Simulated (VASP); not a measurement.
# Si (I4/mmm) in VASP: settings compared, part 3 of 7

VASP 6.6.1.

**27. Equation of state, PBE, 21.90 Å³/atom**

Input file INCAR:

```
SYSTEM = Si
PREC = Accurate
ENCUT = 250
EDIFF = 1E-6
ISMEAR = 0
SIGMA = 0.05
LREAL = .False.
LASPH = .True.
NELM = 100
ALGO = Normal
ISIF = 2
LWAVE = .False.
LCHARG = .False.
GGA = PE
ADDGRID = .False.
```

Input file KPOINTS:

```
regular mesh
0
Gamma
  5 5 5
  0 0 0
```

Input file POSCAR:

```
Si
1.0
   -3.3583716224      3.3583716224      1.9414204193
    3.3583716224     -3.3583716224      1.9414204193
    3.3583716224      3.3583716224     -1.9414204193
Si
4
Direct
    0.8211989400      0.1788010600      0.0000000000
    0.1788010600      0.8211989400      0.0000000000
    0.8211989400      0.8211989400      0.6423978800
    0.1788010600      0.1788010600      0.3576021200
```

Potentials or basis: VASP PAW PBE potentials, release 64 (Si).

Started as:

```
$ cat potpaw_PBE.64/Si/POTCAR > POTCAR
$ mpirun -np 1 vasp_std > vasp.out
```

Wall time 6.4 s (1 thread of AMD EPYC 9R14 (Zen 4), shared host); peak memory 0.11 GiB.

These settings aren't checked as converged: the numbers below hold their error.

Results:

- Free energy: -21.2342 eV
- Largest force: 0.047 eV/Å
- Band gap on the k mesh: 0.85 eV, indirect (least direct gap 0.87 eV)

Caveat: the cutoff is under 1.25 times the usual one of these potentials, so pressure, stress and relaxed cells hold a basis-set (Pulay) error; an odd mesh through Γ misses points on the zone boundary, where band edges often lie.

**28. Equation of state, PBE, 20.62 Å³/atom**

Edit INCAR of step 27 so:

```diff
@@ -2,3 +2,3 @@
 PREC = Accurate
-ENCUT = 250
+ENCUT = 700
 EDIFF = 1E-6
```

Input file KPOINTS:

```
regular mesh
0
Gamma
  3 3 3
  0 0 0
```

Input file POSCAR:

```
Si
1.0
   -3.2918516469      3.2918516469      1.9029662953
    3.2918516469     -3.2918516469      1.9029662953
    3.2918516469      3.2918516469     -1.9029662953
Si
4
Direct
    0.8211989400      0.1788010600      0.0000000000
    0.1788010600      0.8211989400      0.0000000000
    0.8211989400      0.8211989400      0.6423978800
    0.1788010600      0.1788010600      0.3576021200
```

Started as:

```
$ cat potpaw_PBE.64/Si/POTCAR > POTCAR
$ mpirun -np 1 vasp_std > vasp.out
```

Run time: 13 s. Hardware: 1 thread of AMD EPYC 9R14 (Zen 4), shared host; peak memory 0.26 GiB.

These settings aren't checked as converged: the numbers below hold their error.

What came out:

| Quantity | Value |
| --- | --- |
| Free energy | -20.9748 eV |
| Pressure | 4.7 GPa |
| Largest force | 0.042 eV/Å |
| Band gap on the k mesh | 1.28 eV, indirect (least direct gap 1.35 eV) |

Caveat: the k mesh is coarse (spacing up to 0.64 Å⁻¹), so the values aren't converged; an odd mesh through Γ misses points on the zone boundary, where band edges often lie.

**29. Equation of state, PBE, 21.90 Å³/atom**

INCAR is that of step 28.

KPOINTS is that of step 28.

Input file POSCAR:

```
Si
1.0
   -3.3583716224      3.3583716224      1.9414204193
    3.3583716224     -3.3583716224      1.9414204193
    3.3583716224      3.3583716224     -1.9414204193
Si
4
Direct
    0.8211989400      0.1788010600      0.0000000000
    0.1788010600      0.8211989400      0.0000000000
    0.8211989400      0.8211989400      0.6423978800
    0.1788010600      0.1788010600      0.3576021200
```

Started as:

```
$ cat potpaw_PBE.64/Si/POTCAR > POTCAR
$ mpirun -np 1 vasp_std > vasp.out
```

It took 13 s on 1 thread of AMD EPYC 9R14 (Zen 4), shared host; peak memory 0.26 GiB.

These settings aren't checked as converged: the numbers below hold their error.

Results:

- Free energy: -21.0361 eV
- Pressure: -0.6 GPa
- Largest force: 0.047 eV/Å
- Band gap on the k mesh: 1.28 eV, indirect (least direct gap 1.39 eV)

Caveat: the k mesh is coarse (spacing up to 0.62 Å⁻¹), so the values aren't converged; an odd mesh through Γ misses points on the zone boundary, where band edges often lie.

**30. Equation of state, PBE, 20.62 Å³/atom**

Edit INCAR of step 29 so:

```diff
@@ -2,3 +2,3 @@
 PREC = Accurate
-ENCUT = 700
+ENCUT = 350
 EDIFF = 1E-6
```

Input file KPOINTS:

```
regular mesh
0
Gamma
  5 5 5
  0 0 0
```

Input file POSCAR:

```
Si
1.0
   -3.2918516469      3.2918516469      1.9029662953
    3.2918516469     -3.2918516469      1.9029662953
    3.2918516469      3.2918516469     -1.9029662953
Si
4
Direct
    0.8211989400      0.1788010600      0.0000000000
    0.1788010600      0.8211989400      0.0000000000
    0.8211989400      0.8211989400      0.6423978800
    0.1788010600      0.1788010600      0.3576021200
```

Potentials or basis: VASP PAW PBE potentials, release 64 (Si).

Started as:

```
$ cat potpaw_PBE.64/Si/POTCAR > POTCAR
$ mpirun -np 1 vasp_std > vasp.out
```

It took 8 s on 1 thread of AMD EPYC 9R14 (Zen 4), shared host; peak memory 0.13 GiB.

The run converged, but some of its settings lie outside the range that counts as converged, so its numbers aren't taken as properties of the crystal.

What came out:

| Item | Value |
| --- | --- |
| Free energy | -21.2199 eV |
| Pressure | 4.2 GPa |
| Largest force | 0.038 eV/Å |
| Band gap on the k mesh | 0.67 eV, indirect (least direct gap 0.81 eV) |

Caveat: an odd mesh through Γ misses points on the zone boundary, where band edges often lie.

**31. Equation of state, PBE, 21.90 Å³/atom**

INCAR is that of step 30.

KPOINTS is that of step 30.

Input file POSCAR:

```
Si
1.0
   -3.3583716224      3.3583716224      1.9414204193
    3.3583716224     -3.3583716224      1.9414204193
    3.3583716224      3.3583716224     -1.9414204193
Si
4
Direct
    0.8211989400      0.1788010600      0.0000000000
    0.1788010600      0.8211989400      0.0000000000
    0.8211989400      0.8211989400      0.6423978800
    0.1788010600      0.1788010600      0.3576021200
```

Started as:

```
$ cat potpaw_PBE.64/Si/POTCAR > POTCAR
$ mpirun -np 1 vasp_std > vasp.out
```

Wall time 8.4 s (1 thread of AMD EPYC 9R14 (Zen 4), shared host); peak memory 0.13 GiB.

The run converged, but some of its settings lie outside the range that counts as converged, so its numbers aren't taken as properties of the crystal.

Results:

| Property | Result |
| --- | --- |
| Free energy | -21.2658 eV |
| Pressure | -1.1 GPa |
| Largest force | 0.048 eV/Å |
| Band gap on the k mesh | 0.84 eV, indirect (least direct gap 0.86 eV) |

Caveat: an odd mesh through Γ misses points on the zone boundary, where band edges often lie.

**32. Equation of state, PBE, 20.62 Å³/atom**

Edit INCAR of step 31 so:

```diff
@@ -2,3 +2,3 @@
 PREC = Accurate
-ENCUT = 350
+ENCUT = 250
 EDIFF = 1E-6
```

Input file KPOINTS:

```
regular mesh
0
Gamma
  6 6 6
  0 0 0
```

Input file POSCAR:

```
Si
1.0
   -3.2918516469      3.2918516469      1.9029662953
    3.2918516469     -3.2918516469      1.9029662953
    3.2918516469      3.2918516469     -1.9029662953
Si
4
Direct
    0.8211989400      0.1788010600      0.0000000000
    0.1788010600      0.8211989400      0.0000000000
    0.8211989400      0.8211989400      0.6423978800
    0.1788010600      0.1788010600      0.3576021200
```

Started as:

```
$ cat potpaw_PBE.64/Si/POTCAR > POTCAR
$ mpirun -np 1 vasp_std > vasp.out
```

It took 8.7 s on 1 thread of AMD EPYC 9R14 (Zen 4), shared host; peak memory 0.11 GiB.

These settings aren't checked as converged: the numbers below hold their error.

Results:

- Free energy: -21.1955 eV
- Largest force: 0.042 eV/Å
- Band gap on the k mesh: 0.18 eV, indirect (least direct gap 0.36 eV)

Caveat: the cutoff is under 1.25 times the usual one of these potentials, so pressure, stress and relaxed cells hold a basis-set (Pulay) error.

**33. Equation of state, PBE, 21.90 Å³/atom**

INCAR is that of step 32.

KPOINTS is that of step 32.

Input file POSCAR:

```
Si
1.0
   -3.3583716224      3.3583716224      1.9414204193
    3.3583716224     -3.3583716224      1.9414204193
    3.3583716224      3.3583716224     -1.9414204193
Si
4
Direct
    0.8211989400      0.1788010600      0.0000000000
    0.1788010600      0.8211989400      0.0000000000
    0.8211989400      0.8211989400      0.6423978800
    0.1788010600      0.1788010600      0.3576021200
```

Potentials or basis: VASP PAW PBE potentials, release 64 (Si).

Started as:

```
$ cat potpaw_PBE.64/Si/POTCAR > POTCAR
$ mpirun -np 1 vasp_std > vasp.out
```

It took 9 s on 1 thread of AMD EPYC 9R14 (Zen 4), shared host; peak memory 0.11 GiB.

The run converged, but some of its settings lie outside the range that counts as converged, so its numbers aren't taken as properties of the crystal.

What came out:

```
Free energy            : -21.2466 eV
Largest force          : 0.046 eV/Å
Band gap on the k mesh : 0.38 eV, indirect (least direct gap 0.42 eV)
```

Caveat: the cutoff is under 1.25 times the usual one of these potentials, so pressure, stress and relaxed cells hold a basis-set (Pulay) error.

**34. Equation of state, PBE, 20.62 Å³/atom**

Edit INCAR of step 33 so:

```diff
@@ -2,3 +2,3 @@
 PREC = Accurate
-ENCUT = 250
+ENCUT = 400
 EDIFF = 1E-6
```

Input file KPOINTS:

```
regular mesh
0
Gamma
  5 5 5
  0 0 0
```

Input file POSCAR:

```
Si
1.0
   -3.2918516469      3.2918516469      1.9029662953
    3.2918516469     -3.2918516469      1.9029662953
    3.2918516469      3.2918516469     -1.9029662953
Si
4
Direct
    0.8211989400      0.1788010600      0.0000000000
    0.1788010600      0.8211989400      0.0000000000
    0.8211989400      0.8211989400      0.6423978800
    0.1788010600      0.1788010600      0.3576021200
```

Started as:

```
$ cat potpaw_PBE.64/Si/POTCAR > POTCAR
$ mpirun -np 1 vasp_std > vasp.out
```

It took 11 s on 1 thread of AMD EPYC 9R14 (Zen 4), shared host; peak memory 0.16 GiB.

The run converged, but some of its settings lie outside the range that counts as converged, so its numbers aren't taken as properties of the crystal.

Results:

| Item | Value |
| --- | --- |
| Free energy | -21.2237 eV |
| Pressure | 4.2 GPa |
| Largest force | 0.038 eV/Å |
| Band gap on the k mesh | 0.67 eV, indirect (least direct gap 0.81 eV) |

Caveat: an odd mesh through Γ misses points on the zone boundary, where band edges often lie.

**35. Equation of state, PBE, 21.90 Å³/atom**

INCAR is that of step 34.

KPOINTS is that of step 34.

Input file POSCAR:

```
Si
1.0
   -3.3583716224      3.3583716224      1.9414204193
    3.3583716224     -3.3583716224      1.9414204193
    3.3583716224      3.3583716224     -1.9414204193
Si
4
Direct
    0.8211989400      0.1788010600      0.0000000000
    0.1788010600      0.8211989400      0.0000000000
    0.8211989400      0.8211989400      0.6423978800
    0.1788010600      0.1788010600      0.3576021200
```

Started as:

```
$ cat potpaw_PBE.64/Si/POTCAR > POTCAR
$ mpirun -np 1 vasp_std > vasp.out
```

It took 12 s on 1 thread of AMD EPYC 9R14 (Zen 4), shared host; peak memory 0.16 GiB.

The run converged, but some of its settings lie outside the range that counts as converged, so its numbers aren't taken as properties of the crystal.

What came out:

* Free energy: -21.2692 eV
* Pressure: -1.1 GPa
* Largest force: 0.048 eV/Å
* Band gap on the k mesh: 0.84 eV, indirect (least direct gap 0.86 eV)

Caveat: an odd mesh through Γ misses points on the zone boundary, where band edges often lie.

**36. Equation of state, PBE, 20.62 Å³/atom**

Edit INCAR of step 35 so:

```diff
@@ -2,3 +2,3 @@
 PREC = Accurate
-ENCUT = 400
+ENCUT = 450
 EDIFF = 1E-6
```

KPOINTS is that of step 35.

Input file POSCAR:

```
Si
1.0
   -3.2918516469      3.2918516469      1.9029662953
    3.2918516469     -3.2918516469      1.9029662953
    3.2918516469      3.2918516469     -1.9029662953
Si
4
Direct
    0.8211989400      0.1788010600      0.0000000000
    0.1788010600      0.8211989400      0.0000000000
    0.8211989400      0.8211989400      0.6423978800
    0.1788010600      0.1788010600      0.3576021200
```

Potentials or basis: VASP PAW PBE potentials, release 64 (Si).

Started as:

```
$ cat potpaw_PBE.64/Si/POTCAR > POTCAR
$ mpirun -np 1 vasp_std > vasp.out
```

It took 11 s on 1 thread of AMD EPYC 9R14 (Zen 4), shared host; peak memory 0.16 GiB.

These settings aren't checked as converged: the numbers below hold their error.

What came out:

```
Free energy            : -21.2242 eV
Pressure               : 4.2 GPa
Largest force          : 0.038 eV/Å
Band gap on the k mesh : 0.67 eV, indirect (least direct gap 0.81 eV)
```

Caveat: an odd mesh through Γ misses points on the zone boundary, where band edges often lie.

**37. Equation of state, PBE, 21.90 Å³/atom**

INCAR is that of step 36.

KPOINTS is that of step 36.

Input file POSCAR:

```
Si
1.0
   -3.3583716224      3.3583716224      1.9414204193
    3.3583716224     -3.3583716224      1.9414204193
    3.3583716224      3.3583716224     -1.9414204193
Si
4
Direct
    0.8211989400      0.1788010600      0.0000000000
    0.1788010600      0.8211989400      0.0000000000
    0.8211989400      0.8211989400      0.6423978800
    0.1788010600      0.1788010600      0.3576021200
```

Started as:

```
$ cat potpaw_PBE.64/Si/POTCAR > POTCAR
$ mpirun -np 1 vasp_std > vasp.out
```

Wall time 12 s (1 thread of AMD EPYC 9R14 (Zen 4), shared host); peak memory 0.16 GiB.

These settings aren't checked as converged: the numbers below hold their error.

What came out:

* Free energy: -21.2696 eV
* Pressure: -1.1 GPa
* Largest force: 0.048 eV/Å
* Band gap on the k mesh: 0.84 eV, indirect (least direct gap 0.86 eV)

Caveat: an odd mesh through Γ misses points on the zone boundary, where band edges often lie.

**38. Equation of state, PBE, 20.62 Å³/atom**

Edit INCAR of step 37 so:

```diff
@@ -5,3 +5,3 @@
 ISMEAR = 0
-SIGMA = 0.05
+SIGMA = 0.5
 LREAL = .False.
```

KPOINTS is that of step 37.

Input file POSCAR:

```
Si
1.0
   -3.2918516469      3.2918516469      1.9029662953
    3.2918516469     -3.2918516469      1.9029662953
    3.2918516469      3.2918516469     -1.9029662953
Si
4
Direct
    0.8211989400      0.1788010600      0.0000000000
    0.1788010600      0.8211989400      0.0000000000
    0.8211989400      0.8211989400      0.6423978800
    0.1788010600      0.1788010600      0.3576021200
```

Started as:

```
$ cat potpaw_PBE.64/Si/POTCAR > POTCAR
$ mpirun -np 1 vasp_std > vasp.out
```

Wall time 13 s (1 thread of AMD EPYC 9R14 (Zen 4), shared host); peak memory 0.16 GiB.

These settings aren't checked as converged: the numbers below hold their error.

Results:

```
Free energy            : -21.2313 eV
Pressure               : 4.1 GPa
Largest force          : 0.030 eV/Å
Band gap on the k mesh : 0.67 eV, indirect (least direct gap 0.81 eV)
```

Caveat: an odd mesh through Γ misses points on the zone boundary, where band edges often lie.

**39. Equation of state, PBE, 21.90 Å³/atom**

INCAR is that of step 38.

KPOINTS is that of step 38.

Input file POSCAR:

```
Si
1.0
   -3.3583716224      3.3583716224      1.9414204193
    3.3583716224     -3.3583716224      1.9414204193
    3.3583716224      3.3583716224     -1.9414204193
Si
4
Direct
    0.8211989400      0.1788010600      0.0000000000
    0.1788010600      0.8211989400      0.0000000000
    0.8211989400      0.8211989400      0.6423978800
    0.1788010600      0.1788010600      0.3576021200
```

Potentials or basis: VASP PAW PBE potentials, release 64 (Si).

Started as:

```
$ cat potpaw_PBE.64/Si/POTCAR > POTCAR
$ mpirun -np 1 vasp_std > vasp.out
```

It took 12 s on 1 thread of AMD EPYC 9R14 (Zen 4), shared host; peak memory 0.16 GiB.

These settings aren't checked as converged: the numbers below hold their error.

Results:

- Free energy: -21.2753 eV
- Pressure: -1.1 GPa
- Largest force: 0.049 eV/Å
- Band gap on the k mesh: 0.84 eV, indirect (least direct gap 0.86 eV)

Caveat: an odd mesh through Γ misses points on the zone boundary, where band edges often lie.

**40. Equation of state, PBE, 20.62 Å³/atom**

Edit INCAR of step 39 so:

```diff
@@ -5,3 +5,3 @@
 ISMEAR = 0
-SIGMA = 0.5
+SIGMA = 0.2
 LREAL = .False.
```

KPOINTS is that of step 39.

Input file POSCAR:

```
Si
1.0
   -3.2918516469      3.2918516469      1.9029662953
    3.2918516469     -3.2918516469      1.9029662953
    3.2918516469      3.2918516469     -1.9029662953
Si
4
Direct
    0.8211989400      0.1788010600      0.0000000000
    0.1788010600      0.8211989400      0.0000000000
    0.8211989400      0.8211989400      0.6423978800
    0.1788010600      0.1788010600      0.3576021200
```

Started as:

```
$ cat potpaw_PBE.64/Si/POTCAR > POTCAR
$ mpirun -np 1 vasp_std > vasp.out
```

Run time: 12 s. Hardware: 1 thread of AMD EPYC 9R14 (Zen 4), shared host; peak memory 0.16 GiB.

The run converged, but some of its settings lie outside the range that counts as converged, so its numbers aren't taken as properties of the crystal.

Results:

```
Free energy            : -21.2242 eV
Pressure               : 4.2 GPa
Largest force          : 0.038 eV/Å
Band gap on the k mesh : 0.67 eV, indirect (least direct gap 0.81 eV)
```

Caveat: an odd mesh through Γ misses points on the zone boundary, where band edges often lie.

**41. Equation of state, PBE, 21.90 Å³/atom**

INCAR is that of step 40.

KPOINTS is that of step 40.

Input file POSCAR:

```
Si
1.0
   -3.3583716224      3.3583716224      1.9414204193
    3.3583716224     -3.3583716224      1.9414204193
    3.3583716224      3.3583716224     -1.9414204193
Si
4
Direct
    0.8211989400      0.1788010600      0.0000000000
    0.1788010600      0.8211989400      0.0000000000
    0.8211989400      0.8211989400      0.6423978800
    0.1788010600      0.1788010600      0.3576021200
```

Started as:

```
$ cat potpaw_PBE.64/Si/POTCAR > POTCAR
$ mpirun -np 1 vasp_std > vasp.out
```

Wall time 12 s (1 thread of AMD EPYC 9R14 (Zen 4), shared host); peak memory 0.16 GiB.

These settings aren't checked as converged: the numbers below hold their error.

What came out:

```yaml
Free_energy: -21.2696 eV
Pressure: -1.1 GPa
Largest_force: 0.048 eV/Å
Band_gap_on_the_k_mesh: 0.84 eV, indirect (least direct gap 0.86 eV)
```

Caveat: an odd mesh through Γ misses points on the zone boundary, where band edges often lie.

**42. Equation of state, PBE, 20.62 Å³/atom**

Edit INCAR of step 41 so:

```diff
@@ -5,3 +5,3 @@
 ISMEAR = 0
-SIGMA = 0.2
+SIGMA = 0.1
 LREAL = .False.
```

KPOINTS is that of step 41.

Input file POSCAR:

```
Si
1.0
   -3.2918516469      3.2918516469      1.9029662953
    3.2918516469     -3.2918516469      1.9029662953
    3.2918516469      3.2918516469     -1.9029662953
Si
4
Direct
    0.8211989400      0.1788010600      0.0000000000
    0.1788010600      0.8211989400      0.0000000000
    0.8211989400      0.8211989400      0.6423978800
    0.1788010600      0.1788010600      0.3576021200
```

Potentials or basis: VASP PAW PBE potentials, release 64 (Si).

Started as:

```
$ cat potpaw_PBE.64/Si/POTCAR > POTCAR
$ mpirun -np 1 vasp_std > vasp.out
```

Wall time 11 s (1 thread of AMD EPYC 9R14 (Zen 4), shared host); peak memory 0.16 GiB.

These settings aren't checked as converged: the numbers below hold their error.

What came out:

| Item | Value |
| --- | --- |
| Free energy | -21.2242 eV |
| Pressure | 4.2 GPa |
| Largest force | 0.038 eV/Å |
| Band gap on the k mesh | 0.67 eV, indirect (least direct gap 0.81 eV) |

Caveat: an odd mesh through Γ misses points on the zone boundary, where band edges often lie.

**43. Equation of state, PBE, 21.90 Å³/atom**

INCAR is that of step 42.

KPOINTS is that of step 42.

Input file POSCAR:

```
Si
1.0
   -3.3583716224      3.3583716224      1.9414204193
    3.3583716224     -3.3583716224      1.9414204193
    3.3583716224      3.3583716224     -1.9414204193
Si
4
Direct
    0.8211989400      0.1788010600      0.0000000000
    0.1788010600      0.8211989400      0.0000000000
    0.8211989400      0.8211989400      0.6423978800
    0.1788010600      0.1788010600      0.3576021200
```

Started as:

```
$ cat potpaw_PBE.64/Si/POTCAR > POTCAR
$ mpirun -np 1 vasp_std > vasp.out
```

Run time: 13 s. Hardware: 1 thread of AMD EPYC 9R14 (Zen 4), shared host; peak memory 0.16 GiB.

These settings aren't checked as converged: the numbers below hold their error.

Results:

```yaml
Free_energy: -21.2696 eV
Pressure: -1.1 GPa
Largest_force: 0.048 eV/Å
Band_gap_on_the_k_mesh: 0.84 eV, indirect (least direct gap 0.86 eV)
```

Caveat: an odd mesh through Γ misses points on the zone boundary, where band edges often lie.

**44. Equation of state, PBE, 20.62 Å³/atom**

Edit INCAR of step 43 so:

```diff
@@ -5,3 +5,3 @@
 ISMEAR = 0
-SIGMA = 0.1
+SIGMA = 0.01
 LREAL = .False.
```

KPOINTS is that of step 43.

Input file POSCAR:

```
Si
1.0
   -3.2918516469      3.2918516469      1.9029662953
    3.2918516469     -3.2918516469      1.9029662953
    3.2918516469      3.2918516469     -1.9029662953
Si
4
Direct
    0.8211989400      0.1788010600      0.0000000000
    0.1788010600      0.8211989400      0.0000000000
    0.8211989400      0.8211989400      0.6423978800
    0.1788010600      0.1788010600      0.3576021200
```

Started as:

```
$ cat potpaw_PBE.64/Si/POTCAR > POTCAR
$ mpirun -np 1 vasp_std > vasp.out
```

It took 12 s on 1 thread of AMD EPYC 9R14 (Zen 4), shared host; peak memory 0.16 GiB.

These settings aren't checked as converged: the numbers below hold their error.

What came out:

```
Free energy            : -21.2242 eV
Pressure               : 4.2 GPa
Largest force          : 0.038 eV/Å
Band gap on the k mesh : 0.67 eV, indirect (least direct gap 0.81 eV)
```

Caveat: an odd mesh through Γ misses points on the zone boundary, where band edges often lie.

(Continued in part 4 of 7.)
